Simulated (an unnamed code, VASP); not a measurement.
## Cross-check of CdFe between VASP and the unnamed code

Wanted: the spread between two codes on one cell, functional and k mesh. The cell is invented: As first built, before any earlier steps moved the atoms (in the runner's words): it takes the MgCd structure with some of its atoms replaced by other elements, volume scaled by an estimate. It may not be a known or stable phase. The cell is taken from a series of runs on this material, whose earlier steps may have relaxed, scaled, displaced or heated it; both programs get it as it stands.

Method: plane waves, with VASP 6.6.1 beside it; single point at PBE, in the unnamed code.

### 1. The structure

The structure is trigonal, space group P-3m1 (No. 164). Conventional cell: a = 2.940 Å, b = 2.940 Å, c = 9.004 Å, α = 90.00°, β = 90.00°, γ = 120.00°. Nearest to Cd lie 3 Fe at 2.87 Å and 9 Cd at 2.94 to 3.20 Å. Fe has 3 Fe at 2.38 Å and 3 Cd at 2.87 Å nearest. As first built, before any earlier steps moved the atoms (in the runner's words): sites of the MgCd structure (space group 164) filled with other elements, volume scaled by an estimate. Farther neighbours are not listed.

### 2. The unnamed code: single point, PBE

The unnamed code runs on its default PAW (the set named soft_2) files.

With cell and atoms fixed, the geometry can't cause a difference; cores, projectors, grids and the points listed under the comparison can.

Contents of input.yaml:

```yaml
crystal:
  lattice:
    - [2.939779589, 0.0, 0.0]
    - [-1.4698897945, 2.5459239069, 0.0]
    - [0.0, 0.0, 9.0044922567]
  atoms:
    - { symbol: Cd, position: [0.66666667, 0.33333333, 0.8494821704] }
    - { symbol: Cd, position: [0.33333333, 0.66666667, 0.1505178296] }
    - { symbol: Fe, position: [0.33333333, 0.66666667, 0.5924889712], spin: 3.0 }
    - { symbol: Fe, position: [0.66666667, 0.33333333, 0.4075110288], spin: 3.0 }
hamiltonian:
  xc: pbe
  pseudopotentials: { kind: paw }
magnetization:
  spin_polarized: true
kpoints:
  mp_grid: { grid: [10, 10, 3] }
scf:
  occupations: { method: fermi_dirac, width: 0.05 }
  n_extra_bands: 10
output:
  forces: true
  stress: true
  eigenvalues: true
```

On the command line:

```
dft run input.yaml --threads 2 --pin off --max-ram 4608MiB --backend cpu --events-out ev --progress --plain --runs-dir out
```

Numbers of over 12 decimals in the logs are rounded to 6 here.

The program printed:

```text
Warning: the band count 46 (scf.n_extra_bands) hosts the net moment |M| = 6.0000 μB (N_el = 72) but caps the reachable moment at 2·n_bands − N_el = 20.0000 μB, below the 47 bands that the automatic rule leaves for it — a moment growing past the seed, or the majority channel's smearing tail, pins there with fewer empty majority states than that count leaves; raise or omit scf.n_extra_bands unless the cap is intended
scf.n_extra_bands = 10 over 36 filled bands (N_el = 72.0): the run solves 46 bands
Engine: dft, aarch64-unknown-linux-gnu
Pseudopotentials: kind: paw
Pseudopotential: Cd, paw, valence charge 20, recommended cutoff 420 eV (normal), Cd.paw
Pseudopotential: Fe, paw, valence charge 16, recommended cutoff 420 eV (normal), Fe.paw
Functional definition: PBE
  parameter kappa = 0.804
  parameter beta = 0.066725
  exchange = pbe_x(kappa = kappa, mu = beta*pi^2/3)
  correlation = pbe_c(beta = beta)
Crystal: 4 atoms, lattice volume = 67.394 Å³
Basis set: ecut = 420 eV, 1279 PW (Γ), exchange–correlation on 40×40×128 points (8 copies of the dense FFT grid, shifted against one another)
Bands: 46, of which v1, the nominal top of the filled ones, is band 36 counted from 1 (35 counted from 0)
Symmetry: 12 space group operations
Space group: P-3m1 (ITA 164), of the structure as read, at distance tolerance 4.1e-5 Å
Magnetic group: BNS 164.85 (UNI 1315), of the structure as read, at distance tolerance 4.1e-5 Å
k-points: 36 of 300
Non-local potential: Cd, projectors of the file, l = 0: 3, l = 1: 2, l = 2: 2, l = 3: 1
Non-local potential: Fe, projectors of the file, l = 0: 3, l = 1: 2, l = 2: 3, l = 3: 1
PAW form: soft (Blöchl's): semilocal exchange-correlation on the pseudo side does not see the compensation charge
PAW one-centre angular grid: Cd, 590 points (default); XC on 64 Gauss nodes
PAW one-centre angular grid: Fe, 590 points (default); XC on 64 Gauss nodes
Initial density: superposition of atomic densities (chi_scale 0.1, normalization cell)
Starting moments: Σ|m| = 6 μB on 2 of 4 sites
Initial wavefunctions: pseudopotential atomic-orbital guess
Functional: x = pbe(κ = 0.804, μ = 0.219515), c = pbe(β = 0.066725)
SCF iter   1: F=—  HF=-25468.819138 eV  |F-HF|=—  |Δ(HF+E_count)|=         —  Δρ=4.03e-2 (↑2.33e-2 ↓4.03e-2)  dr2=1.87e1  dr2_m=1.65e-1  M=5.022 μB ∫|m|=5.209 μB  β_m=0.30  ethr=3.10e-3  ⟨swp⟩=5.8  Hψ=11049  notcnv=0  defer=12
Mixer restart at iter 1: flushing history
preconditioner: auto → Kerker (q_TF=auto, 2.759 Å⁻¹)  [metal: Δε(μ)=0.016 eV  Ē_g=9.597 eV  σ=0.050 eV  W_gap=0.08  n_scr=24 (ndim 8)  ℏωp=28.6 eV  f_vac=0.000  D(μ)=3.16/eV (n_scr^D=38)]
spin=Collinear: Kerker preconditioning applied to the charge; magnetization (m = ρ↑ − ρ↓) channel mixes plain (no charge-response kernel on spin).
SCF iter   2: F=—  HF=-25469.341581 eV  |F-HF|=—  |Δ(HF+E_count)|=   5.22e-1  Δρ=3.23e-2 (↑1.73e-2 ↓3.23e-2)  dr2=1.50e1  dr2_m=9.95e-2  M=4.946 μB ∫|m|=5.180 μB  β_m=0.59  ethr=3.10e-3  ⟨swp⟩=2.0  Hψ=4393  notcnv=0  defer=165
SCF iter   3: F=—  HF=-25468.619663 eV  |F-HF|=—  |Δ(HF+E_count)|=   7.22e-1  Δρ=1.01e-2 (↑1.01e-2 ↓9.97e-3)  dr2=1.98e0  dr2_m=6.03e-3  M=4.737 μB ∫|m|=5.247 μB  β_m=0.68  ethr=3.10e-3  ⟨swp⟩=3.4  Hψ=5841  notcnv=0  defer=178
SCF iter   4: F=—  HF=-25468.518553 eV  |F-HF|=—  |Δ(HF+E_count)|=   1.01e-1  Δρ=1.32e-2 (↑8.60e-3 ↓1.32e-2)  dr2=5.03e-2  dr2_m=6.66e-2  M=4.982 μB ∫|m|=5.467 μB  β_m=0.82  ethr=2.75e-3  ⟨swp⟩=2.6  Hψ=4776  notcnv=0  defer=181
SCF iter   5: F=—  HF=-25468.748938 eV  |F-HF|=—  |Δ(HF+E_count)|=   2.30e-1  Δρ=1.05e-2 (↑6.54e-3 ↓1.05e-2)  dr2=1.78e-1  dr2_m=3.14e-3  M=5.064 μB ∫|m|=5.511 μB  β_m=0.82  ethr=6.99e-5  ⟨swp⟩=2.3  Hψ=6160  notcnv=0  defer=202
SCF iter   6: F=—  HF=-25468.757659 eV  |F-HF|=—  |Δ(HF+E_count)|=   8.72e-3  Δρ=1.01e-2 (↑1.01e-2 ↓5.53e-3)  dr2=2.13e-1  dr2_m=3.66e-3  M=5.191 μB ∫|m|=5.590 μB  β_m=0.65  ethr=6.99e-5  ⟨swp⟩=3.2  Hψ=6761  notcnv=0  defer=202
SCF iter   7: F=—  HF=-25468.760312 eV  |F-HF|=—  |Δ(HF+E_count)|=   2.65e-3  Δρ=6.52e-3 (↑6.52e-3 ↓3.53e-3)  dr2=8.45e-2  dr2_m=1.45e-3  M=5.184 μB ∫|m|=5.592 μB  β_m=0.82  ethr=6.99e-5  ⟨swp⟩=2.1  Hψ=4701  notcnv=0  defer=209
SCF iter   8: F=—  HF=-25468.758259 eV  |F-HF|=—  |Δ(HF+E_count)|=   2.05e-3  Δρ=1.65e-3 (↑1.65e-3 ↓1.01e-3)  dr2=6.52e-3  dr2_m=6.69e-5  M=5.176 μB ∫|m|=5.593 μB  β_m=0.80  ethr=6.99e-5  ⟨swp⟩=2.0  Hψ=4383  notcnv=0  defer=209
SCF iter   9: F=—  HF=-25468.758003 eV  |F-HF|=—  |Δ(HF+E_count)|=   2.55e-4  Δρ=1.89e-4 (↑1.89e-4 ↓1.45e-4)  dr2=1.58e-4  dr2_m=3.71e-7  M=5.172 μB ∫|m|=5.592 μB  β_m=0.90  ethr=9.06e-6  ⟨swp⟩=1.9  Hψ=4262  notcnv=0  defer=208
SCF iter  10: F=—  HF=-25468.758003 eV  |F-HF|=—  |Δ(HF+E_count)|=   6.18e-8  Δρ=2.53e-5 (↑2.50e-5 ↓2.53e-5)  dr2=3.17e-6  dr2_m=3.45e-9  M=5.173 μB ∫|m|=5.593 μB  β_m=0.95  ethr=2.19e-7  ⟨swp⟩=1.8  Hψ=4008  notcnv=0  defer=208
SCF iter  11: F=—  HF=-25468.758004 eV  |F-HF|=—  |Δ(HF+E_count)|=   7.35e-7  Δρ=1.22e-5 (↑9.56e-6 ↓1.22e-5)  dr2=8.15e-7  dr2_m=2.48e-9  M=5.173 μB ∫|m|=5.593 μB  β_m=0.97  ethr=4.40e-9  ⟨swp⟩=2.2  Hψ=5382  notcnv=0  defer=208
SCF iter  12: F=—  HF=-25468.758004 eV  |F-HF|=—  |Δ(HF+E_count)|=   2.47e-8  Δρ=2.55e-6 (↑2.55e-6 ↓1.74e-6)  dr2=1.13e-8  dr2_m=7.25e-10  M=5.173 μB ∫|m|=5.593 μB  β_m=0.92  ethr=1.13e-9  ⟨swp⟩=1.5  Hψ=3404  notcnv=0  defer=208
SCF iter  13: F=-25468.758004 eV  HF=-25468.758004 eV  |F-HF|=4.27e-9  |Δ(HF+E_count)|=   2.90e-9  Δρ=1.31e-6 (↑8.88e-7 ↓1.31e-6)  dr2=5.23e-9  dr2_m=4.28e-11  M=5.173 μB ∫|m|=5.593 μB  ethr=1.57e-11  ⟨swp⟩=7.9  Hψ=13300  notcnv=0
SCF 1 converged in 13 iterations: F = -25468.758004 eV  dr2 = 5.23e-9
  greatest PAW one-centre occupation: 1.003 electrons in one spin orbital (limit 2), on the Fe atom at site 3 (counted from 0), in its partial waves of l = 1
SCF converged after 13 iterations
Magnetization: 5.1727 μB (38.5863 up, 33.4137 down)
Absolute magnetization: 5.5970 μB (∫|ρ↑−ρ↓|, with the PAW one-centre terms)
Spin contamination: 0.2149 ħ² per cell (⟨S²⟩ above its minimum at these occupations)
Per-site moments (μB) at R_I (Å): [(-0.023842, 1.183796), (-0.023842, 1.183796), (2.603533, 0.980944), (2.603533, 0.980944)]
Free energy (F): -25468.758004 eV
Harris-Foulkes:  -25468.758004 eV  (|F-HF|=4.27e-9)
Internal energy: -25468.731405 eV  (E = F + TS)
E sigma→0 (E₀):  -25468.744705 eV
Entropy (-TS):   -0.026599 eV (-6.650 meV/atom)
Fermi energy:    15.485372 eV
--- Per-component energies (eV) ---
  E_band       = -1265.982129
  E_kinetic    = 1705.724420
  E_local      = -10421.137792  (includes V_loc(G=0)·N_el)
  E_nonlocal   = 509.427817
  E_hartree    = 4682.892068
  E_xc         = -587.838495
  E_vxc        = -745.012097  (∫ρ·V_xc dr)
  E_paw        = -10900.819838  (= ΣΔE_a)
  E_vpaw       = -1680.765463  (= ΣTr[D̂ρ^β])
  E_aug_tail   = 0.001826  (compensation charges beyond the density's cutoff)
  E_ewald      = -10456.981411
  E_smearing   = -0.026599  (= −TS)
  E_closure    = 0.000000  (closes the sum)
  Σ components = -25468.758004   (vs F -25468.758004, Δ=0.00e0)
--- Forces (eV/Å), atoms counted from 1 ---
  atom   1  Cd     0.00000000    -0.00000000    -0.00285829
  atom   2  Cd     0.00000000     0.00000000     0.00285829
  atom   3  Fe     0.00000000    -0.00000000     0.06013229
  atom   4  Fe     0.00000000     0.00000000    -0.06013229
  max |Σ_I F_I| component: 1.85e-17 eV/Å
--- Stress (GPa, compression-positive) ---
        0.275819       0.000000      -0.000000
       -0.000000       0.275819       0.000000
       -0.000000       0.000000       0.483547
  P = ⅓ Tr σ = 0.3451 GPa (3.451 kbar)
--- Band table (eV; the first three rows and the last of 72) ---
  k-point 0 ↑: bands = [... 32 lower, 12.8960, 12.8960, 13.4004, 14.0958, 14.0958, 14.9725, 14.9725, 15.4653, ... 6 higher]
  k-point 1 ↑: bands = [... 32 lower, 12.8960, 12.8960, 12.9331, 14.0962, 14.0962, 14.5047, 14.9728, 14.9728, ... 6 higher]
  k-point 2 ↑: bands = [... 32 lower, 12.8970, 12.9627, 13.6071, 14.0557, 14.0955, 14.5226, 14.9819, 16.0889, ... 6 higher]
  k-point 35 ↓: bands = [... 32 lower, 15.3068, 15.6975, 16.3784, 17.1788, 17.2435, 17.7306, 17.8470, 18.2350, ... 6 higher]
```

The job ended after 15 s (2 threads of Arm Neoverse N1, shared host; peak memory 0.47 GiB).

The column dr2 measures how far the density is from self-consistency, as an energy; F and HF (Harris–Foulkes) agree once it is small.

The run ends at a pressure of 0.35 GPa, with forces up to 0.060 eV/Å.

### 3. VASP: single point, PBE

The same cell, functional, mesh and smearing now go to VASP, with its own data sets and cutoff.

Lines of VASP's logs that name or quote its potential files are left out.

Contents of INCAR:

```
SYSTEM = CdFe
PREC = Accurate
ENCUT = 630
EDIFF = 1E-06
NELM = 100
ISMEAR = -1
SIGMA = 0.05
LREAL = .FALSE.
ALGO = Normal
GGA = PE
NBANDS = 46
ISPIN = 2
MAGMOM = -0.02 -0.02 2.6 2.6
LMAXMIX = 4
LORBIT = 11
LWAVE = .FALSE.
LCHARG = .FALSE.
KPAR = 2
ISIF = 2
```

Contents of POSCAR:

```
CdFe
1.0
    2.9397795890      0.0000000000      0.0000000000
   -1.4698897945      2.5459239069      0.0000000000
    0.0000000000      0.0000000000      9.0044922567
Cd Fe
2 2
Direct
    0.6666666700      0.3333333300      0.8494821704
    0.3333333300      0.6666666700      0.1505178296
    0.3333333300      0.6666666700      0.5924889712
    0.6666666700      0.3333333300      0.4075110288
```

Contents of KPOINTS:

```
Automatic mesh
0
Gamma
10 10 3
0 0 0
```

The projector-augmented-wave data sets are Cd_sv_GW and Fe_sv_GW (PBE family, release 64).

On the command line:

```
mpirun -np 2 vasp_std
```

The program printed:

```text
[banner, memory and clock lines left out]
running    2 mpi-ranks, on    1 nodes
 distrk:  each k-point on    1 cores,    2 groups
 distr:  one band on    1 cores,    1 groups

 POSCAR found type information on POSCAR CdFe
 POSCAR found :  2 types and       4 ions
 LDA part: xc-table for (Slater+PW92), standard interpolation
 POSCAR, INCAR and KPOINTS ok, starting setup
 FFT: planning ... GRIDC
 FFT: planning ... GRID_SOFT
 FFT: planning ... GRID
 WAVECAR not read
 entering main loop
       N       E                     dE             d eps       ncg     rms          rms(c)
DAV:   1     0.222470440145E+04    0.22247E+04   -0.41440E+04  9102   0.448E+03
DAV:   2     0.350722572575E+03   -0.18740E+04   -0.18213E+04  8966   0.139E+03
DAV:   3     0.170731871724E+02   -0.33365E+03   -0.31266E+03 12670   0.810E+02
DAV:   4    -0.204556509332E+02   -0.37529E+02   -0.36200E+02 12904   0.310E+02
DAV:   5    -0.243591302916E+02   -0.39035E+01   -0.38243E+01 13224   0.833E+01    0.584E+01
DAV:   6    -0.293594169872E+02   -0.50003E+01   -0.95540E+01 11272   0.256E+02    0.296E+01
DAV:   7    -0.235302710042E+02    0.58291E+01   -0.18420E+02 10648   0.370E+02    0.492E+01
DAV:   8    -0.207212947261E+02    0.28090E+01   -0.13351E+01 12992   0.502E+01    0.248E+01
DAV:   9    -0.192054030330E+02    0.15159E+01   -0.51797E+00 11680   0.524E+01    0.610E+00
DAV:  10    -0.192970002169E+02   -0.91597E-01   -0.10269E+00 13240   0.164E+01    0.458E+00
DAV:  11    -0.192792379079E+02    0.17762E-01   -0.38813E-02 13024   0.247E+00    0.473E+00
DAV:  12    -0.193572267690E+02   -0.77989E-01   -0.52003E-02 12632   0.363E+00    0.445E+00
DAV:  13    -0.195168775488E+02   -0.15965E+00   -0.31290E-01 12648   0.101E+01    0.211E+00
DAV:  14    -0.195298102838E+02   -0.12933E-01   -0.36210E-02 13152   0.303E+00    0.173E+00
DAV:  15    -0.195293889926E+02    0.42129E-03   -0.15698E-02 13224   0.241E+00    0.154E+00
DAV:  16    -0.195334552943E+02   -0.40663E-02   -0.49734E-03 13112   0.151E+00    0.117E+00
DAV:  17    -0.195358851988E+02   -0.24299E-02   -0.54502E-03 13216   0.126E+00    0.675E-01
DAV:  18    -0.195357698341E+02    0.11536E-03   -0.41858E-04 12664   0.447E-01    0.465E-01
DAV:  19    -0.195356739490E+02    0.95885E-04   -0.21992E-04 11064   0.330E-01    0.322E-01
DAV:  20    -0.195357564931E+02   -0.82544E-04   -0.98415E-05 12064   0.175E-01    0.792E-02
DAV:  21    -0.195357979212E+02   -0.41428E-04   -0.95961E-05  9952   0.188E-01    0.536E-02
DAV:  22    -0.195357956893E+02    0.22320E-05   -0.54139E-06  6728   0.539E-02    0.196E-02
DAV:  23    -0.195357948493E+02    0.83997E-06   -0.55037E-06  6744   0.563E-02
   1 F= -.19535795E+02 E0= -.19522235E+02  d E =-.271199E-01  mag=     5.1962
```

Hardware: 2 MPI ranks of AMD EPYC 7R43 (Zen 3), shared host.

(Continued in part 2 of 2.)

[Lines on the potential files, build, host, timing and source positions are cut from VASP's logs without a mark.]

[Logs are printed without paths, hosts, clocks, repeated set-up lines and the standing remarks that a program may print on its own settings, such as how far it seeks lower states.]

[Hosts, paths, dates, database ids (printed as entryN), source tags and the programs' standing remarks are cut or masked in the printed files.]
